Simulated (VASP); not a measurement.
# ZnNi3 (Pm-3m) in VASP: further runs, part 2 of 2

VASP 6.6.1.

### 4 Single point, LDA, collinear spin, ferromagnetic start

This run uses another cell than the first one, of 10.52 Å³/atom, 0.955 times its volume.

Contents of INCAR:

```
SYSTEM = ZnNi3
PREC = Accurate ; ENCUT = 520
EDIFF = 1E-7 ; ISMEAR = -1
SIGMA = 0.1 ; LREAL = .False.
LASPH = .True. ; NELM = 150
ALGO = Normal ; ISIF = 2
LWAVE = .False. ; LCHARG = .True.
ISPIN = 2 ; MAGMOM = 0 1.5 1.5 1.5
LORBIT = 11 ; LMAXMIX = 4
GGA = CA ; LELF = .True.
LVHAR = .True. ; NBANDS = 33
```

Contents of KPOINTS:

```
Automatic mesh
0
Gamma
  7 7 7
  0 0 0
```

Contents of POSCAR:

```
ZnNi3
1.0
    3.4781704997      0.0000000000      0.0000000000
    0.0000000000      3.4781704997      0.0000000000
    0.0000000000      0.0000000000      3.4781704997
Zn Ni
1 3
Direct
    0.0000000000      0.0000000000      0.0000000000
    0.0000000000      0.5000000000      0.5000000000
    0.5000000000      0.0000000000      0.5000000000
    0.5000000000      0.5000000000      0.0000000000
```

Potentials or basis: VASP PAW LDA potentials, release 64 (Zn, Ni).

Started as:

```
$ cat potpaw_LDA.64/Zn/POTCAR potpaw_LDA.64/Ni/POTCAR > POTCAR
$ mpirun -np 1 vasp_std > vasp.out
```

OUTCAR:

```text
SYSTEM = ZnNi3
   PREC = Accurate
   ENCUT = 520
   EDIFF = 1E-7
   ISMEAR = -1
   LREAL = .False.
   LASPH = .True.
   NELM = 150
   ISIF = 2
   ISPIN = 2
   LORBIT = 11
   GGA = CA

 ion  position               nearest neighbor table
   1  0.000  0.000  0.000-   2 2.46   3 2.46   4 2.46   2 2.46   3 2.46   2 2.46   4 2.46   2 2.46
                             3 2.46   4 2.46   3 2.46   4 2.46
   2  0.000  0.500  0.500-   1 2.46   3 2.46   4 2.46   1 2.46   4 2.46   1 2.46   3 2.46   1 2.46
                             3 2.46   4 2.46   4 2.46   3 2.46
   3  0.500  0.000  0.500-   1 2.46   2 2.46   4 2.46   1 2.46   4 2.46   2 2.46   4 2.46   4 2.46
                             1 2.46   2 2.46   1 2.46   2 2.46
   4  0.500  0.500  0.000-   1 2.46   2 2.46   3 2.46   2 2.46   3 2.46   1 2.46   3 2.46   3 2.46
                             1 2.46   2 2.46   2 2.46   1 2.46

  LATTYP: Found a simple cubic cell.
 ALAT       =     3.4781704997

  Lattice vectors:

 A1 = (   3.4781704997,   0.0000000000,   0.0000000000)
 A2 = (   0.0000000000,   3.4781704997,   0.0000000000)
 A3 = (   0.0000000000,   0.0000000000,   3.4781704997)

Analysis of symmetry for initial positions (statically):
=====================================================================
[... 1644 lines left out ...]
  -------------------------------------------------------------------------------------
  Total        0.1430749      0.1430749      0.1430749      0.0000000      0.0000000     -0.0000000
  in kB        5.4478022      5.4478022      5.4478022      0.0000000      0.0000000     -0.0000000
  external PRESSURE =       5.4478022 kB  Pullay stress =       0.0000000 kB

 VOLUME and BASIS-vectors are now :
 -----------------------------------------------------------------------------
  energy-cutoff  :      520.00
  volume of cell :       42.08
      direct lattice vectors                 reciprocal lattice vectors
     3.478170500  0.000000000  0.000000000     0.287507470  0.000000000  0.000000000
     0.000000000  3.478170500  0.000000000     0.000000000  0.287507470  0.000000000
     0.000000000  0.000000000  3.478170500     0.000000000  0.000000000  0.287507470

 POSITION                                       TOTAL-FORCE (eV/Angst)
 -----------------------------------------------------------------------------------
      0.00000      0.00000      0.00000         0.000000      0.000000      0.000000
      0.00000      1.73909      1.73909         0.000000      0.000000      0.000000
      1.73909      0.00000      1.73909         0.000000      0.000000      0.000000
      1.73909      1.73909      0.00000         0.000000      0.000000      0.000000
 -----------------------------------------------------------------------------------
    total drift:                                0.000000      0.000000      0.000000

  FREE ENERGIE OF THE ION-ELECTRON SYSTEM (eV)
  ---------------------------------------------------
  free  energy   TOTEN  =       -22.2351766771 eV

  energy  without entropy=      -22.0495796961  energy(sigma->0) =      -22.14237819

 total charge

# of ion       s       p       d       tot
------------------------------------------
    1        0.649   0.658   9.775  11.082
    2        0.507   0.523   8.418   9.448
    3        0.507   0.523   8.418   9.448
    4        0.507   0.523   8.418   9.448
--------------------------------------------------
tot          2.170   2.227  35.030  39.426

 magnetization (x)

# of ion       s       p       d       tot
------------------------------------------
    1       -0.000   0.000  -0.000   0.000
    2        0.000   0.000  -0.001  -0.001
    3        0.000   0.000  -0.001  -0.001
    4        0.000   0.000  -0.001  -0.001
--------------------------------------------------
tot         -0.000   0.000  -0.002  -0.001
```

Run time: 2.2 min. Hardware: 1 thread of Oxide Virtual Turin-like, shared host; peak memory 0.14 GiB.

What came out:

| Property | Result |
| --- | --- |
| Free energy | -22.2352 eV |
| Pressure | 0.5 GPa |
| Band gap on the k mesh | zero (filled and empty bands overlap) |
| Net moment | 0.00 μB per cell |
| Valence electrons inside the program's atomic spheres | Zn 11.08; Ni 9.45 |

Levels at points of the mesh, in eV from the Fermi level:
Spin up:
| k point | band 17 | band 18 | band 19 | band 20 | band 21 | band 22 | band 23 | band 24 | band 25 | band 26 |
| --- | --- | --- | --- | --- | --- | --- | --- | --- | --- | --- |
| (0.00, 0.00, 0.00) | -0.38 | -0.01 | 0.21 | 0.21 | 0.21 | 1.66 | 1.66 | 1.66 | 8.25 | 8.83 |
Spin down:
```tsv
k point	band 19	band 20	band 21	band 22	band 23	band 24
(0.00, 0.00, 0.00)	0.21	0.21	0.21	1.66	1.66	1.66
```

Caveat: the starting moments collapsed, and a magnetic state may lie lower.

### 5 Single point, PBEsol, collinear spin, ferromagnetic start

This run uses another cell than the first one, of 10.91 Å³/atom, 0.991 times its volume.

Contents of INCAR:

```
ALGO = Normal
EDIFF = 1E-6
ENCUT = 520
GGA = PS
ISIF = 2
ISMEAR = -1
ISPIN = 2
LASPH = T
LCHARG = F
LMAXMIX = 4
LORBIT = 11
LREAL = F
LWAVE = F
MAGMOM = 0 1.5 1.5 1.5
NBANDS = 33
NELM = 150
PREC = Accurate
SIGMA = 0.1
```

Contents of KPOINTS:

```
k-points
0
Gamma
  7 7 7
```

Contents of POSCAR:

```
ZnNi3
1.0
    3.5209189639      0.0000000000      0.0000000000
    0.0000000000      3.5209189639      0.0000000000
    0.0000000000      0.0000000000      3.5209189639
Zn Ni
1 3
Direct
    0.0000000000      0.0000000000      0.0000000000
    0.0000000000      0.5000000000      0.5000000000
    0.5000000000      0.0000000000      0.5000000000
    0.5000000000      0.5000000000      0.0000000000
```

Potentials or basis: VASP PAW PBE potentials, release 64 (Zn, Ni).

Started as:

```
$ cat potpaw_PBE.64/Zn/POTCAR potpaw_PBE.64/Ni/POTCAR > POTCAR
$ mpirun -np 1 vasp_std > vasp.out
```

Run time: 62 s. Hardware: 1 thread of Oxide Virtual Turin-like, shared host; peak memory 0.16 GiB.

It converged, with:

```
Free energy                                           : -20.5443 eV
Pressure                                              : 0.4 GPa
Net moment                                            : 0.94 μB per cell
Site moments                                          : Zn -0.01; Ni +0.32 μB
Valence electrons inside the program's atomic spheres : Zn 11.02; Ni 9.37
```

Levels at points of the mesh, in eV from the Fermi level:
Spin up:
```
           k point  band 17  band 18  band 19  band 20  band 21  band 22  band 23  band 24  band 25  band 26
(0.00, 0.00, 0.00)    -0.53    -0.21    -0.04    -0.04    -0.04     1.61     1.61     1.61     7.85     8.41
```
Spin down:
| k point | band 18 | band 19 | band 20 | band 21 | band 22 | band 23 |
| --- | --- | --- | --- | --- | --- | --- |
| (0.00, 0.00, 0.00) | 0.15 | 0.41 | 0.41 | 0.41 | 1.62 | 1.62 |

Caveat: the PAW data sets were made with another functional, which shifts forces and pressure a little.
